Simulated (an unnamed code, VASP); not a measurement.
**CeZn3P3: VASP beside the unnamed code**

One calculation is typed for both programs; each brings its own data sets and cutoff. How far apart do they land?

Main program and level: unnamed code; plane waves, with VASP 6.6.1 beside it; single point at PBE, DFT+U.

In doubt: a part-filled 4f shell, where there is one, can sit in one of many states, so energies may not be the lowest and differences between runs may mislead; derivatives with an open 4f shell can jump between states, which bears on forces and vibrations.

## Step 1: Starting point

The structure is hexagonal, space group P6_3/mmc (No. 194). The conventional cell has a = 4.028 Å, b = 4.028 Å, c = 20.055 Å, α = 90.00°, β = 90.00°, γ = 120.00°. Ce has 6 P at 2.93 Å nearest. Nearest to Zn lie 3 P at 2.33 Å. Nearest to Zn lie 4 P at 2.39 to 2.47 Å. Nearest to P lie 3 Zn at 2.47 Å and 3 Ce at 2.93 Å. Nearest to P lie 5 Zn at 2.33 to 2.39 Å. Farther neighbours are not listed.

## Step 2: VASP: single point, PBE, DFT+U

With cell and atoms fixed, the geometry can't cause a difference; cores, projectors, grids and the points listed under the comparison can.

Lines of VASP's logs that name or quote its potential files are left out.

INCAR

```
SYSTEM = CeZn3P3
PREC = Normal
ENCUT = 350
EDIFF = 1E-06
NELM = 150
ISMEAR = -1
SIGMA = 0.05
LREAL = .FALSE.
ALGO = Normal
GGA = PE
NBANDS = 77
ISPIN = 2
MAGMOM = 1 1 0 0 0 0 0 0 0 0 0 0 0 0
LDAU = .TRUE.
LDAUTYPE = 2
LDAUL = 3 -1 -1
LDAUU = 6 0 0
LDAUJ = 0 0 0
LDAUPRINT = 1
LASPH = .TRUE.
LMAXMIX = 6
AMIX = 0.2
BMIX = 1E-04
AMIX_MAG = 0.8
BMIX_MAG = 1E-04
LORBIT = 11
LWAVE = .FALSE.
LCHARG = .TRUE.
KPAR = 4
```

POSCAR

```
CeZn3P3
1.0
    4.0276323718      0.0000000000      0.0000000000
   -2.0138161859      3.4880319511      0.0000000000
    0.0000000000      0.0000000000     20.0554294200
Ce Zn P
2 6 6
Direct
    0.0000000000      0.0000000000      0.5000000000
    0.0000000000      0.0000000000      0.0000000000
    0.6666666700      0.3333333300      0.2500000000
    0.3333333300      0.6666666700      0.7500000000
    0.6666666700      0.3333333300      0.6306120500
    0.3333333300      0.6666666700      0.3693879500
    0.3333333300      0.6666666700      0.1306120500
    0.6666666700      0.3333333300      0.8693879500
    0.6666666700      0.3333333300      0.0885404700
    0.3333333300      0.6666666700      0.9114595300
    0.3333333300      0.6666666700      0.5885404700
    0.6666666700      0.3333333300      0.4114595300
    0.6666666700      0.3333333300      0.7500000000
    0.3333333300      0.6666666700      0.2500000000
```

KPOINTS

```
Automatic mesh
0
Gamma
10 10 2
0 0 0
```

Potentials, in the order of the species: Ce, Zn and P (PBE family, release 64).

Launch:

```console
$ mpirun -np 4 vasp_std
```

Numbers of over 12 decimals in the logs are rounded to 6 here.

The program printed:

```text
[banner, memory and clock lines left out]
running    4 mpi-ranks, on    1 nodes
 distrk:  each k-point on    1 cores,    4 groups
 distr:  one band on    1 cores,    1 groups

 POSCAR found type information on POSCAR CeZnP
 POSCAR found :  3 types and      14 ions
 LDA part: xc-table for (Slater+PW92), standard interpolation
 POSCAR, INCAR and KPOINTS ok, starting setup
 FFT: planning ... GRIDC
 FFT: planning ... GRID_SOFT
 FFT: planning ... GRID
 WAVECAR not read
 entering main loop
       N       E                     dE             d eps       ncg     rms          rms(c)
DAV:   1     0.962060304122E+03    0.96206E+03   -0.42391E+04  8624   0.152E+03
DAV:   2     0.152913812906E+03   -0.80915E+03   -0.74030E+03  8879   0.366E+02
DAV:   3    -0.459825406389E+02   -0.19890E+03   -0.19026E+03  9744   0.166E+02
DAV:   4    -0.597388587700E+02   -0.13756E+02   -0.13422E+02 10776   0.463E+01
DAV:   5    -0.606632610793E+02   -0.92440E+00   -0.91749E+00 16352   0.114E+01    0.194E+01
DAV:   6    -0.545904945196E+02    0.60728E+01   -0.10896E+01 12853   0.326E+01    0.130E+01
DAV:   7    -0.544457041431E+02    0.14479E+00   -0.18186E+01 13158   0.212E+01    0.138E+01
DAV:   8    -0.543984323681E+02    0.47272E-01   -0.37281E+00 11229   0.945E+00    0.112E+01
DAV:   9    -0.556675352978E+02   -0.12691E+01   -0.11449E+00 15872   0.617E+00    0.149E+01
DAV:  10    -0.567154627046E+02   -0.10479E+01   -0.36389E+00 14288   0.126E+01    0.176E+01
DAV:  11    -0.565268641125E+02    0.18860E+00   -0.37381E+00 12307   0.110E+01    0.154E+01
DAV:  12    -0.540088685725E+02    0.25180E+01   -0.33333E+00 12368   0.108E+01    0.113E+01
DAV:  13    -0.524818652938E+02    0.15270E+01   -0.24846E+00 12712   0.950E+00    0.781E+00
DAV:  14    -0.537422835729E+02   -0.12604E+01   -0.14870E+00 12984   0.571E+00    0.725E+00
[...]
DAV:  32    -0.551325458763E+02   -0.68295E-04   -0.42892E-04 10512   0.368E-02    0.266E-02
DAV:  33    -0.551325995899E+02   -0.53714E-04   -0.34878E-04 11176   0.341E-02    0.360E-02
DAV:  34    -0.551326209567E+02   -0.21367E-04   -0.19410E-04  9304   0.336E-02    0.265E-02
DAV:  35    -0.551326414622E+02   -0.20505E-04   -0.79280E-04 10872   0.606E-02    0.966E-03
DAV:  36    -0.551326586342E+02   -0.17172E-04   -0.13839E-04 10547   0.254E-02    0.875E-03
DAV:  37    -0.551326638716E+02   -0.52374E-05   -0.10760E-05  7264   0.955E-03    0.804E-03
DAV:  38    -0.551326643941E+02   -0.52255E-06   -0.19167E-05  7003   0.131E-02    0.642E-03
DAV:  39    -0.551326651511E+02   -0.75700E-06   -0.30101E-06  7656   0.961E-03
   1 F= -.55132665E+02 E0= -.55088436E+02  d E =-.884581E-01  mag=     2.0040
```

OUTCAR, selected parts (step 2):

```text
ion  position               nearest neighbor table
   1  0.000  0.000  0.500-  11 2.93  12 2.93  12 2.93  11 2.93  12 2.93  11 2.93
   2  0.000  0.000  0.000-   9 2.93  10 2.93   9 2.93  10 2.93   9 2.93  10 2.93
   3  0.667  0.333  0.250-  14 2.33  14 2.33  14 2.33
   4  0.333  0.667  0.750-  13 2.33  13 2.33  13 2.33
   5  0.667  0.333  0.631-  13 2.39  11 2.47  11 2.47  11 2.47
   6  0.333  0.667  0.369-  14 2.39  12 2.47  12 2.47  12 2.47
   7  0.333  0.667  0.131-  14 2.39   9 2.47   9 2.47   9 2.47
   8  0.667  0.333  0.869-  13 2.39  10 2.47  10 2.47  10 2.47
   9  0.667  0.333  0.089-   7 2.47   7 2.47   7 2.47   2 2.93   2 2.93   2 2.93
  10  0.333  0.667  0.911-   8 2.47   8 2.47   8 2.47   2 2.93   2 2.93   2 2.93
  11  0.333  0.667  0.589-   5 2.47   5 2.47   5 2.47   1 2.93   1 2.93   1 2.93
  12  0.667  0.333  0.411-   6 2.47   6 2.47   6 2.47   1 2.93   1 2.93   1 2.93
  13  0.667  0.333  0.750-   4 2.33   4 2.33   4 2.33   8 2.39   5 2.39
  14  0.333  0.667  0.250-   3 2.33   3 2.33   3 2.33   7 2.39   6 2.39

  LATTYP: Found a hexagonal cell.
 ALAT       =     4.0276323718
 C/A-ratio  =     4.9794587908

 Subroutine GETGRP returns: Found 24 space group operations
 (whereof 12 operations were pure point group operations)

The static configuration has the point symmetry D_3d.
 The point group associated with its full space group is D_6h.

 Found     28 irreducible k-points:

   k-points           NKPTS =     28   k-points in BZ     NKDIM =     28   number of bands    NBANDS=     77

   dimension x,y,z NGX =    18 NGY =   18 NGZ =   96
   dimension x,y,z NGXF=    36 NGYF=   36 NGZF=  192

   ENCUT  =  350.0 eV  25.72 Ry    5.07 a.u.   6.14  6.14 30.59*2*pi/ulx,y,z

   NELECT =     126.0000    total number of electrons

 k-points in reciprocal lattice and weights: Automatic mesh
   0.00000000  0.00000000  0.00000000       0.005
   0.10000000  0.00000000  0.00000000       0.030
   0.20000000  0.00000000  0.00000000       0.030
   0.30000000 -0.00000000  0.00000000       0.030
   0.40000000  0.00000000  0.00000000       0.030
   0.50000000  0.00000000  0.00000000       0.015
   0.10000000  0.10000000  0.00000000       0.030
   0.20000000  0.10000000  0.00000000       0.060
   0.30000000  0.10000000  0.00000000       0.060
[...]
0.40000000  0.20000000  0.50000000       0.030
   0.30000000  0.30000000  0.50000000       0.030

atom =   1  type =  1  l = 3

 onsite density matrix

spin component  1

  0.0103 -0.0000  0.0000  0.0067 -0.0000 -0.0000  0.0000
 -0.0000  0.2723  0.0000 -0.0000 -0.2342 -0.0000 -0.0000
  0.0000  0.0000  0.2140 -0.0000 -0.0000 -0.2342  0.0000
  0.0067 -0.0000 -0.0000  0.0070  0.0000  0.0000 -0.0000
 -0.0000 -0.2342 -0.0000  0.0000  0.2140  0.0000  0.0000
 -0.0000 -0.0000 -0.2342  0.0000  0.0000  0.2723  0.0000
  0.0000 -0.0000  0.0000 -0.0000  0.0000  0.0000  0.0040

spin component  2

  0.0087 -0.0000  0.0000  0.0068 -0.0000  0.0000  0.0000
 -0.0000  0.0109 -0.0000 -0.0000 -0.0011 -0.0000 -0.0000
  0.0000 -0.0000  0.0054  0.0000 -0.0000 -0.0011  0.0000
  0.0068 -0.0000  0.0000  0.0065  0.0000  0.0000 -0.0000
 -0.0000 -0.0011 -0.0000  0.0000  0.0054 -0.0000  0.0000
  0.0000 -0.0000 -0.0011  0.0000 -0.0000  0.0109  0.0000
  0.0000 -0.0000  0.0000 -0.0000  0.0000  0.0000  0.0038

 occupancies and eigenvectors

  o =  0.0007  v =  0.0000  0.0000  0.0000  0.0000  0.0000  0.0000  0.0000 -0.6456  0.0000  0.0000  0.7637 -0.0000 -0.0000  0.0000      0.0000  0.0000  0.0000  0.0000  0.0000  0.0000  0.0000  0.0000  0.0000  0.0000  0.0000  0.0000  0.0000  0.0000
  o =  0.0018  v =  0.6185 -0.0000 -0.0000 -0.7858 -0.0000  0.0000 -0.0000  0.0000  0.0000  0.0000  0.0000  0.0000  0.0000  0.0000      0.0000  0.0000  0.0000  0.0000  0.0000  0.0000  0.0000  0.0000  0.0000  0.0000  0.0000  0.0000  0.0000  0.0000
  o =  0.0038  v =  0.0000  0.0000  0.0000  0.0000  0.0000  0.0000  0.0000  0.0000 -0.0000 -0.0000 -0.0000 -0.0000 -0.0000  1.0000      0.0000  0.0000  0.0000  0.0000  0.0000  0.0000  0.0000  0.0000  0.0000  0.0000  0.0000  0.0000  0.0000  0.0000
[...]
1 -79.2758       2 -79.2758       3 -34.3794       4 -34.3794       5 -34.8929
       6 -34.8929       7 -34.8929       8 -34.8929       9 -83.4180      10 -83.4180
      11 -83.4180      12 -83.4180      13 -83.1759      14 -83.1759

 E-fermi :   4.9019

 spin component 1
 k-point     1 :       0.0000    0.0000    0.0000
  band No.  band energies     occupation
    ...
     58       4.4499      0.99988
     59       4.5908      0.99802
     60       4.5908      0.99802
     61       4.6259      0.99601
     62       4.6260      0.99600
     63       5.5284      0.00000
     64       5.5285      0.00000
     65       5.6668      0.00000
     66       5.6668      0.00000
     67       5.8539      0.00000
    ...

 k-point     2 :       0.1000    0.0000    0.0000
  band No.  band energies     occupation
    ...
     58       3.9570      1.00000
     59       4.0645      1.00000
     60       4.4310      0.99992
     61       4.4642      0.99984
     62       4.4922      0.99972
     63       5.1143      0.01408
     64       5.2042      0.00236
     65       5.3102      0.00028
     66       5.4348      0.00002
     67       5.9040      0.00000
    ...

 k-point     3 :       0.2000    0.0000    0.0000
  band No.  band energies     occupation
    ...
     59       3.8587      1.00000
     60       4.0216      1.00000
     61       4.0778      1.00000
     62       4.1974      1.00000
     63       4.8955      0.53181
     64       4.9376      0.32892
     65       5.1516      0.00674
     66       5.2288      0.00144
     67       5.6787      0.00000
     68       5.7781      0.00000
    ...

 k-point     4 :       0.3000   -0.0000    0.0000
  band No.  band energies     occupation
    ...
     60       3.7230      1.00000
     61       3.7645      1.00000
     62       3.9100      1.00000
     63       4.8284      0.81302
     64       4.8299      0.80836
     65       5.1099      0.01538
     66       5.1599      0.00571
     67       5.2686      0.00065
     68       5.4787      0.00001
     69       6.6145      0.00000
    ...

 k-point     5 :       0.4000    0.0000    0.0000
  band No.  band energies     occupation
    ...
     60       3.4611      1.00000
     61       3.6756      1.00000
     62       3.7355      1.00000
     63       4.8408      0.77248
     64       4.8711      0.64923
     65       5.0231      0.08136
     66       5.1053      0.01682
     67       5.1466      0.00743
     68       5.2159      0.00187
     69       6.4599      0.00000
    ...

 k-point     6 :       0.5000    0.0000    0.0000
  band No.  band energies     occupation
    ...
     59       3.3651      1.00000
     60       3.4969      1.00000
     61       3.6010      1.00000
     62       3.6769      1.00000
     63       4.8805      0.60523
     64       4.9056      0.48136
     65       4.9098      0.46037
     66       5.1049      0.01695
     67       5.1057      0.01668
     68       5.1450      0.00768
    ...

  Total        2.2509160      2.2509160      1.7025695      0.0000000      0.0000000      0.0000000
  in kB       12.7999311     12.7999311      9.6817350      0.0000000      0.0000000      0.0000000
  external PRESSURE =      11.7605324 kB  Pullay stress =       0.0000000 kB

  energy-cutoff  :      350.00
  volume of cell :      281.75
      direct lattice vectors                 reciprocal lattice vectors
     4.027632372  0.000000000  0.000000000     0.248284825  0.143347311  0.000000000
    -2.013816186  3.488031951  0.000000000     0.000000000  0.286694621  0.000000000
     0.000000000  0.000000000 20.055429420     0.000000000  0.000000000  0.049861809

 POSITION                                       TOTAL-FORCE (eV/Angst)
 -----------------------------------------------------------------------------------
      0.00000      0.00000     10.02771         0.000000      0.000000     -0.000000
      0.00000      0.00000      0.00000         0.000000      0.000000     -0.000000
      2.01382      1.16268      5.01386         0.000000      0.000000     -0.000000
     -0.00000      2.32535     15.04157         0.000000     -0.000000     -0.000000
      2.01382      1.16268     12.64720         0.000000     -0.000000     -0.107871
     -0.00000      2.32535      7.40823         0.000000      0.000000      0.107871
     -0.00000      2.32535      2.61948         0.000000      0.000000     -0.107871
      2.01382      1.16268     17.43595         0.000000     -0.000000      0.107871
      2.01382      1.16268      1.77572         0.000000      0.000000     -0.010782
     -0.00000      2.32535     18.27971        -0.000000     -0.000000      0.010782
     -0.00000      2.32535     11.80343        -0.000000      0.000000     -0.010782
      2.01382      1.16268      8.25200         0.000000     -0.000000      0.010782
      2.01382      1.16268     15.04157        -0.000000     -0.000000     -0.000000
     -0.00000      2.32535      5.01386         0.000000      0.000000     -0.000000
 -----------------------------------------------------------------------------------
    total drift:                                0.000000     -0.000000      0.000000

  FREE ENERGIE OF THE ION-ELECTRON SYSTEM (eV)
  ---------------------------------------------------
  free  energy   TOTEN  =       -55.1326651511 eV

  energy  without entropy=      -55.0442070709  energy(sigma->0) =      -55.08843611

 total charge
# of ion       s       p       d       f       tot
--------------------------------------------------
    1        2.011   5.729   0.804   1.041   9.585
    2        2.011   5.729   0.804   1.041   9.585
    3        0.604   0.468   9.755   0.000  10.826
    4        0.604   0.468   9.755   0.000  10.826
    5        0.542   0.464   9.749   0.000  10.756
    6        0.542   0.464   9.749   0.000  10.756
    7        0.542   0.464   9.749   0.000  10.756
    8        0.542   0.464   9.749   0.000  10.756
    9        1.026   1.508   0.000   0.000   2.534
   10        1.026   1.508   0.000   0.000   2.534
   11        1.026   1.508   0.000   0.000   2.534
   12        1.026   1.508   0.000   0.000   2.534
   13        1.007   1.545   0.000   0.000   2.552
   14        1.007   1.545   0.000   0.000   2.552
--------------------------------------------------
tot         13.516  23.373  60.115   2.081  99.086

 magnetization (x)
# of ion       s       p       d       f       tot
--------------------------------------------------
    1       -0.002  -0.004   0.048   0.940   0.981
    2       -0.002  -0.004   0.048   0.940   0.981
    3        0.000  -0.001  -0.001   0.000  -0.002
    4        0.000  -0.001  -0.001   0.000  -0.002
    5       -0.001  -0.004  -0.001   0.000  -0.007
    6       -0.001  -0.004  -0.001   0.000  -0.007
    7       -0.001  -0.004  -0.001   0.000  -0.007
    8       -0.001  -0.004  -0.001   0.000  -0.007
    9       -0.003  -0.017   0.000   0.000  -0.019
   10       -0.003  -0.017   0.000   0.000  -0.019
   11       -0.003  -0.017   0.000   0.000  -0.019
   12       -0.003  -0.017   0.000   0.000  -0.019
   13       -0.000  -0.007   0.000   0.000  -0.007
   14       -0.000  -0.007   0.000   0.000  -0.007
--------------------------------------------------
tot         -0.020  -0.109   0.090   1.880   1.841

[... 6 further parts left out ...]
```

DFT+U on an f shell has many metastable occupations, and no search among them was made.

(Continued in part 2 of 2.)

[Lines on the potential files, build, host, timing and source positions are cut from VASP's logs without a mark.]

[Logs are printed without paths, hosts, clocks, repeated set-up lines and the standing remarks that a program may print on its own settings, such as how far it seeks lower states.]

[Hosts, paths, dates, database ids (printed as entryN), source tags and the programs' standing remarks are cut or masked in the printed files.]
